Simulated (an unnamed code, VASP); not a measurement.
# AlRu in two plane-wave programs, part 2 of 2

One calculation is typed for both programs; each brings its own data sets. How far apart do they land? The cell is taken from a series of runs on this material, whose earlier steps may have relaxed, scaled, displaced or heated it; both programs get it as it stands.

VASP 6.6.1 and the unnamed code.

So far: Set-up; the unnamed code: zone-centre phonons, LDA.

## (3) VASP: zone-centre phonons, LDA

Level of this step: LDA; plane waves and PAW (Al, Ru_pv) (VASP).

The same cell, functional (in two slightly different forms), mesh and smearing now go to VASP, with its own data sets.

Lines of VASP's logs that name or quote its potential files are left out.

Contents of INCAR:

```
SYSTEM = AlRu
PREC = Accurate
ENCUT = 500
EDIFF = 1E-08
NELM = 120
ISMEAR = 1
SIGMA = 0.2
LREAL = .FALSE.
ALGO = Normal
GGA = PW92
NBANDS = 14
LASPH = .TRUE.
LORBIT = 11
LWAVE = .FALSE.
LCHARG = .FALSE.
ISIF = 2
IBRION = 8
GGA_COMPAT = .FALSE.
KPAR = 2
```

Contents of POSCAR:

```
AlRu
1.0
    2.9408366487     -0.0167346699      0.0000000000
   -0.0167346699      2.9408366487      0.0000000000
    0.0000000000      0.0000000000      2.9663251420
Al Ru
1 1
Direct
    0.0000000000      0.0000000000      0.0000000000
    0.5000000000      0.5000000000      0.5000000000
```

Contents of KPOINTS:

```
Automatic mesh
0
Gamma
16 16 16
0 0 0
```

The projector-augmented-wave data sets are Al and Ru_pv (LDA family, release 64).

Launch:

```sh
$ mpirun -np 2 vasp_std
```

Numbers of over 12 decimals in the logs are rounded to 6 here.

Output:

```text
[banner, memory and clock lines left out]
running    2 mpi-ranks, on    1 nodes
 distrk:  each k-point on    1 cores,    2 groups
 distr:  one band on    1 cores,    1 groups

 POSCAR found type information on POSCAR AlRu
 POSCAR found :  2 types and       2 ions
|                                                                             |
|               ----> ADVICE to this user running VASP <----                  |
|                                                                             |
|     You enforced a specific xc type in the INCAR file but a different       |
|     [... a line on the potential file left out ...]
|     I HOPE YOU KNOW WHAT YOU ARE DOING!                                     |
|                                                                             |

 LDA part: xc-table for (Slater(with rela. corr.)+PW92), standard interpolation
 POSCAR, INCAR and KPOINTS ok, starting setup
 FFT: planning ... GRIDC
 FFT: planning ... GRID_SOFT
 FFT: planning ... GRID
 WAVECAR not read
 entering main loop
       N       E                     dE             d eps       ncg     rms          rms(c)
DAV:   1     0.110478873909E+03    0.11048E+03   -0.92921E+03 19144   0.110E+03
DAV:   2    -0.149963630464E+02   -0.12548E+03   -0.11981E+03 20334   0.316E+02
DAV:   3    -0.168461862118E+02   -0.18498E+01   -0.18404E+01 22518   0.405E+01
DAV:   4    -0.168605203840E+02   -0.14334E-01   -0.14331E-01 23502   0.359E+00
DAV:   5    -0.168607568077E+02   -0.23642E-03   -0.23635E-03 23566   0.382E-01    0.135E+01
DAV:   6    -0.162590893744E+02    0.60167E+00   -0.25120E+00 19530   0.183E+01    0.250E+00
DAV:   7    -0.161897961153E+02    0.69293E-01   -0.19907E-01 19620   0.528E+00    0.233E+00
DAV:   8    -0.161697963665E+02    0.20000E-01   -0.21307E-02 23112   0.112E+00    0.204E-01
DAV:   9    -0.161696520963E+02    0.14427E-03   -0.73411E-04 23144   0.156E-01    0.132E-01
DAV:  10    -0.161696350861E+02    0.17010E-04   -0.37270E-05 22432   0.730E-02    0.152E-02
DAV:  11    -0.161696340399E+02    0.10461E-05   -0.41683E-06 23756   0.252E-02    0.656E-03
DAV:  12    -0.161696339669E+02    0.73041E-07   -0.89369E-08 22710   0.315E-03    0.325E-04
DAV:  13    -0.161696339670E+02   -0.11892E-09   -0.26006E-09 17536   0.539E-04
   1 F= -.16169634E+02 E0= -.16169185E+02  d E =-.134800E-02
 Linear response reoptimize wavefunctions to high precision
DAV:   1    -0.161696339670E+02   -0.15916E-10   -0.29052E-10 17838   0.156E-04
 Linear response DOF=           4
 Linear response progress:
  Degree of freedom:   1/  4
       N       E                     dE             d eps       ncg     rms          rms(c)
RMM:   1    -0.663542868025E-02   -0.66354E-02    0.41815E-03 60306   0.114E+00
RMM:   2    -0.613743439807E-02    0.49799E-03   -0.40869E-04 48785   0.150E-01    0.629E-02
RMM:   3    -0.607234744575E-02    0.65087E-04   -0.17816E-04 48097   0.822E-02    0.296E-02
RMM:   4    -0.613749329699E-02   -0.65146E-04   -0.91320E-05 51425   0.551E-02    0.713E-03
RMM:   5    -0.614038003797E-02   -0.28867E-05   -0.26072E-06 49492   0.153E-02    0.190E-03
RMM:   6    -0.614396294075E-02   -0.35829E-05   -0.25075E-07 56677   0.417E-03    0.742E-04
RMM:   7    -0.614243687699E-02    0.15261E-05   -0.25025E-08 53093   0.121E-03    0.106E-04
RMM:   8    -0.614256185171E-02   -0.12497E-06   -0.23795E-09 56050   0.314E-04    0.791E-05
RMM:   9    -0.614264709081E-02   -0.85239E-07    0.24455E-10 59662   0.873E-05    0.191E-05
RMM:  10    -0.614265076091E-02   -0.36701E-08    0.77020E-11 58104   0.342E-05    0.337E-06
 first order change of Fermi-energy  -0.17284E-03
 force on displaced ion       1 direction 1 :  -8.518  -0.419   0.000
 Linear response progress:
  Degree of freedom:   2/  4
       N       E                     dE             d eps       ncg     rms          rms(c)
RMM:   1    -0.682146665662E-02   -0.68215E-02    0.48940E-03 33725   0.117E+00
RMM:   2    -0.630366016560E-02    0.51781E-03   -0.42815E-04 27438   0.153E-01    0.644E-02
RMM:   3    -0.623043907677E-02    0.73221E-04   -0.19577E-04 26949   0.855E-02    0.300E-02
RMM:   4    -0.629670477005E-02   -0.66266E-04   -0.96943E-05 28758   0.564E-02    0.729E-03
RMM:   5    -0.629950162566E-02   -0.27969E-05   -0.28374E-06 27690   0.158E-02    0.197E-03
RMM:   6    -0.630338772627E-02   -0.38861E-05   -0.28554E-07 31574   0.434E-03    0.759E-04
RMM:   7    -0.630174218129E-02    0.16455E-05   -0.28636E-08 29613   0.126E-03    0.107E-04
RMM:   8    -0.630185327639E-02   -0.11110E-06   -0.28578E-09 31061   0.324E-04    0.816E-05
RMM:   9    -0.630193950042E-02   -0.86224E-07    0.24917E-09 33263   0.883E-05    0.178E-05
RMM:  10    -0.630194548867E-02   -0.59883E-08    0.70384E-10 32038   0.371E-05    0.343E-06
 first order change of Fermi-energy  -0.19056E-03
 force on displaced ion       1 direction 3 :  -0.000   0.000  -8.635
 Linear response progress:
  Degree of freedom:   3/  4
       N       E                     dE             d eps       ncg     rms          rms(c)
RMM:   1    -0.530274948958E+00   -0.53027E+00    0.41725E+00 34025   0.642E+01
RMM:   2    -0.640053395282E+00   -0.10978E+00   -0.11970E-01 48458   0.308E+00    0.157E-01
RMM:   3    -0.640255023245E+00   -0.20163E-03   -0.21254E-03 56649   0.361E-01    0.886E-02
RMM:   4    -0.639802616750E+00    0.45241E-03   -0.21927E-04 57508   0.137E-01    0.205E-02
RMM:   5    -0.639731667962E+00    0.70949E-04   -0.17138E-05 61308   0.346E-02    0.989E-03
RMM:   6    -0.639679290543E+00    0.52377E-04   -0.17984E-06 62241   0.103E-02    0.766E-04
RMM:   7    -0.639680932308E+00   -0.16418E-05   -0.38054E-07 64801   0.232E-03    0.367E-04
RMM:   8    -0.639683017315E+00   -0.20850E-05    0.35741E-08 65178   0.831E-04    0.119E-04
RMM:   9    -0.639683872648E+00   -0.85533E-06    0.14466E-07 66607   0.401E-04    0.615E-05
RMM:  10    -0.639684914324E+00   -0.10417E-05    0.84463E-08 66568   0.256E-04    0.753E-06
RMM:  11    -0.639684900037E+00    0.14287E-07    0.37413E-08 73611   0.149E-04    0.399E-06
RMM:  12    -0.639684830574E+00    0.69463E-07    0.24245E-08 72146   0.109E-04    0.173E-06
RMM:  13    -0.639684802122E+00    0.28453E-07    0.92759E-09 73399   0.868E-05    0.836E-07
RMM:  14    -0.639684803021E+00   -0.89887E-09    0.21129E-09 74852   0.745E-05    0.777E-07
 first order change of Fermi-energy   0.88496E-03
 force on displaced ion       2 direction 1 :  -8.519  -0.425   0.000
 Linear response progress:
  Degree of freedom:   4/  4
       N       E                     dE             d eps       ncg     rms          rms(c)
RMM:   1    -0.532526302073E+00   -0.53253E+00    0.41945E+00 19302   0.641E+01
RMM:   2    -0.641876924425E+00   -0.10935E+00   -0.11916E-01 27328   0.305E+00    0.159E-01
RMM:   3    -0.642098681175E+00   -0.22176E-03   -0.20844E-03 31737   0.356E-01    0.898E-02
RMM:   4    -0.641680521527E+00    0.41816E-03   -0.21624E-04 31900   0.136E-01    0.205E-02
RMM:   5    -0.641606225839E+00    0.74296E-04   -0.17116E-05 34149   0.345E-02    0.102E-02
RMM:   6    -0.641547875635E+00    0.58350E-04   -0.16679E-06 34428   0.102E-02    0.722E-04
RMM:   7    -0.641549574502E+00   -0.16989E-05   -0.41619E-07 36105   0.232E-03    0.373E-04
RMM:   8    -0.641552241587E+00   -0.26671E-05   -0.56577E-07 36889   0.805E-04    0.139E-04
RMM:   9    -0.641553162998E+00   -0.92141E-06   -0.12865E-07 36526   0.415E-04    0.630E-05
RMM:  10    -0.641554296972E+00   -0.11340E-05   -0.85662E-08 37819   0.257E-04    0.698E-06
RMM:  11    -0.641554257566E+00    0.39406E-07   -0.75169E-08 40782   0.139E-04    0.365E-06
RMM:  12    -0.641554191326E+00    0.66240E-07   -0.32961E-08 40156   0.101E-04    0.137E-06
RMM:  13    -0.641554162140E+00    0.29186E-07   -0.22065E-08 40637   0.803E-05    0.887E-07
RMM:  14    -0.641554163673E+00   -0.15327E-08   -0.12261E-08 40749   0.685E-05    0.607E-07
 first order change of Fermi-energy   0.21143E-02
 force on displaced ion       2 direction 3 :   0.000   0.000  -8.626
 Linear response finished
```

From OUTCAR (step 3):

```text
ion  position               nearest neighbor table
   1  0.000  0.000  0.000-   2 2.54   2 2.54   2 2.54   2 2.54   2 2.56   2 2.56   2 2.56   2 2.56

  LATTYP: Found a base centered orthorhombic cell.
 ALAT       =     4.1353046762
 B/A-ratio  =     1.0114460234
 C/A-ratio  =     0.7173171929

 Subroutine GETGRP returns: Found  8 space group operations
 (whereof  8 operations were pure point group operations)

The static configuration has the point symmetry D_2h.

 Found    657 irreducible k-points:

   k-points           NKPTS =    657   k-points in BZ     NKDIM =    657   number of bands    NBANDS=     14

   dimension x,y,z NGX =    24 NGY =   24 NGZ =   24
   dimension x,y,z NGXF=    48 NGYF=   48 NGZF=   48

   ENCUT  =  500.0 eV  36.75 Ry    6.06 a.u.   5.36  5.36  5.41*2*pi/ulx,y,z

   NELECT =      17.0000    total number of electrons

 k-points in reciprocal lattice and weights: Automatic mesh
   0.00000000  0.00000000  0.00000000       0.000
   0.06250000 -0.00000000  0.00000000       0.001
   0.12500000 -0.00000000  0.00000000       0.001
   0.18750000 -0.00000000  0.00000000       0.001
   0.25000000 -0.00000000  0.00000000       0.001
   0.31250000  0.00000000  0.00000000       0.001
   0.37500000 -0.00000000  0.00000000       0.001
   0.43750000 -0.00000000  0.00000000       0.001
   0.50000000 -0.00000000  0.00000000       0.000
[...]
-0.43750000  0.43750000  0.50000000       0.000
   0.50000000  0.50000000  0.50000000       0.000

 average (electrostatic) potential at core
       1 -66.1537       2 -67.8340

  Total        0.3289584      0.3289584      0.0725292      0.2569481      0.0000000      0.0000000
  in kB       20.5449497     20.5449497      4.5297811     16.0475776      0.0000000      0.0000000
  external PRESSURE =      15.2065601 kB  Pullay stress =       0.0000000 kB

  energy-cutoff  :      500.00
  volume of cell :       25.65
      direct lattice vectors                 reciprocal lattice vectors
     2.940836649 -0.016734670  0.000000000     0.340050299  0.001935038  0.000000000
    -0.016734670  2.940836649  0.000000000     0.001935038  0.340050299  0.000000000
     0.000000000  0.000000000  2.966325142     0.000000000  0.000000000  0.337117461

 POSITION                                       TOTAL-FORCE (eV/Angst)
 -----------------------------------------------------------------------------------
      0.00000      0.00000      0.00000         0.000000      0.000000      0.000000
      1.46205      1.46205      1.48316        -0.000000      0.000000      0.000000
 -----------------------------------------------------------------------------------
    total drift:                                0.000000     -0.000000     -0.000000

 Eigenvectors and eigenvalues of the dynamical matrix
 ----------------------------------------------------

   1 f  =   10.128647 THz    63.640165 2PiTHz  337.855292 cm-1    41.888699 meV
             X         Y         Z           dx          dy          dz
      0.000000  0.000000  0.000000    -0.628159   -0.628159    0.000000
      1.462051  1.462051  1.483163     0.324679    0.324679    0.000000

   2 f  =    9.953746 THz    62.541229 2PiTHz  332.021218 cm-1    41.165366 meV
             X         Y         Z           dx          dy          dz
      0.000000  0.000000  0.000000     0.000000    0.000000    0.888515
      1.462051  1.462051  1.483163     0.000000    0.000000   -0.458847

   3 f  =    9.640176 THz    60.571010 2PiTHz  321.561645 cm-1    39.868545 meV
             X         Y         Z           dx          dy          dz
      0.000000  0.000000  0.000000    -0.628250    0.628250    0.000000
      1.462051  1.462051  1.483163     0.324502   -0.324502    0.000000

   4 f/i=    0.001207 THz     0.007584 2PiTHz    0.040260 cm-1     0.004992 meV
             X         Y         Z           dx          dy          dz
      0.000000  0.000000  0.000000     0.324502   -0.324502    0.000000
      1.462051  1.462051  1.483163     0.628250   -0.628250    0.000000

   5 f/i=    0.001592 THz     0.010000 2PiTHz    0.053087 cm-1     0.006582 meV
             X         Y         Z           dx          dy          dz
      0.000000  0.000000  0.000000    -0.324679   -0.324679    0.000000
      1.462051  1.462051  1.483163    -0.628159   -0.628159    0.000000

   6 f/i=    0.002011 THz     0.012634 2PiTHz    0.067070 cm-1     0.008316 meV
             X         Y         Z           dx          dy          dz
      0.000000  0.000000  0.000000     0.000000    0.000000   -0.458847
      1.462051  1.462051  1.483163     0.000000    0.000000   -0.888515

 ELASTIC MODULI CONTR FROM IONIC RELAXATION (kBar)
 Direction    XX          YY          ZZ          XY          YZ          ZX
 --------------------------------------------------------------------------------
 XX           0.0000      0.0000      0.0000      0.0000      0.0000      0.0000
 YY           0.0000      0.0000      0.0000      0.0000      0.0000      0.0000
 ZZ           0.0000      0.0000      0.0000      0.0000      0.0000      0.0000
 XY           0.0000      0.0000      0.0000      0.0000      0.0000      0.0000
 YZ           0.0000      0.0000      0.0000      0.0000      0.0000      0.0000
 ZX           0.0000      0.0000      0.0000      0.0000      0.0000      0.0000
 --------------------------------------------------------------------------------
```

This run has no spin polarisation. Its electron count is odd, so without a moment it is a metal by construction.

## (4) Differences

Known differences besides the potentials themselves: the data sets hold 19 valence electrons in the unnamed code (on its PAW soft_1 files) and 17 in VASP; the cutoff is 420 eV in the unnamed code and 500 eV in VASP; VASP's log shows a relativistic correction to its local exchange, the unnamed code's none. Total energies have different zeros and are not compared.

Both answers:

```csv
quantity,unnamed code,VASP,difference
optical mode 1 (cm⁻¹),319.4,321.6,-0.69 %
optical mode 2 (cm⁻¹),329.7,332.0,-0.70 %
optical mode 3 (cm⁻¹),335.4,337.9,-0.71 %
```

Modes are paired by rising frequency, not by their patterns, so a pair may set unlike modes beside each other; they are those without the splitting of longitudinal modes.

## (5) Summary of results

- r.m.s. difference of the optical zone-centre modes, each program's sorted by frequency (zone-centre phonons, LDA): 2.3 cm⁻¹
- difference in optical mode 3 (zone-centre phonons, LDA): -0.7 %

In words: The r.m.s. difference of the optical zone-centre modes, each program's sorted by frequency is 2.3 cm⁻¹ (zone-centre phonons, LDA). The data sets hold unlike numbers of valence electrons (19 in the unnamed code and 17 in VASP), so part of the differences may come from the potentials. Among the rows given in per cent, the largest difference of the zone-centre phonons, LDA pair is in optical mode 3, -0.7 %. Such differences can come from data sets, numerical settings and the points named under the comparisons, not from the functional's error against experiment.

[Lines on the potential files, build, host, timing and source positions are cut from VASP's logs without a mark.]

[Logs are printed without paths, hosts, clocks, repeated set-up lines and the standing remarks that a program may print on its own settings, such as how far it seeks lower states.]

[Hosts, paths, dates, database ids (printed as entryN), source tags and the programs' standing remarks are cut or masked in the printed files.]

[VASP runs that did not converge can be left out without a line of their own.]
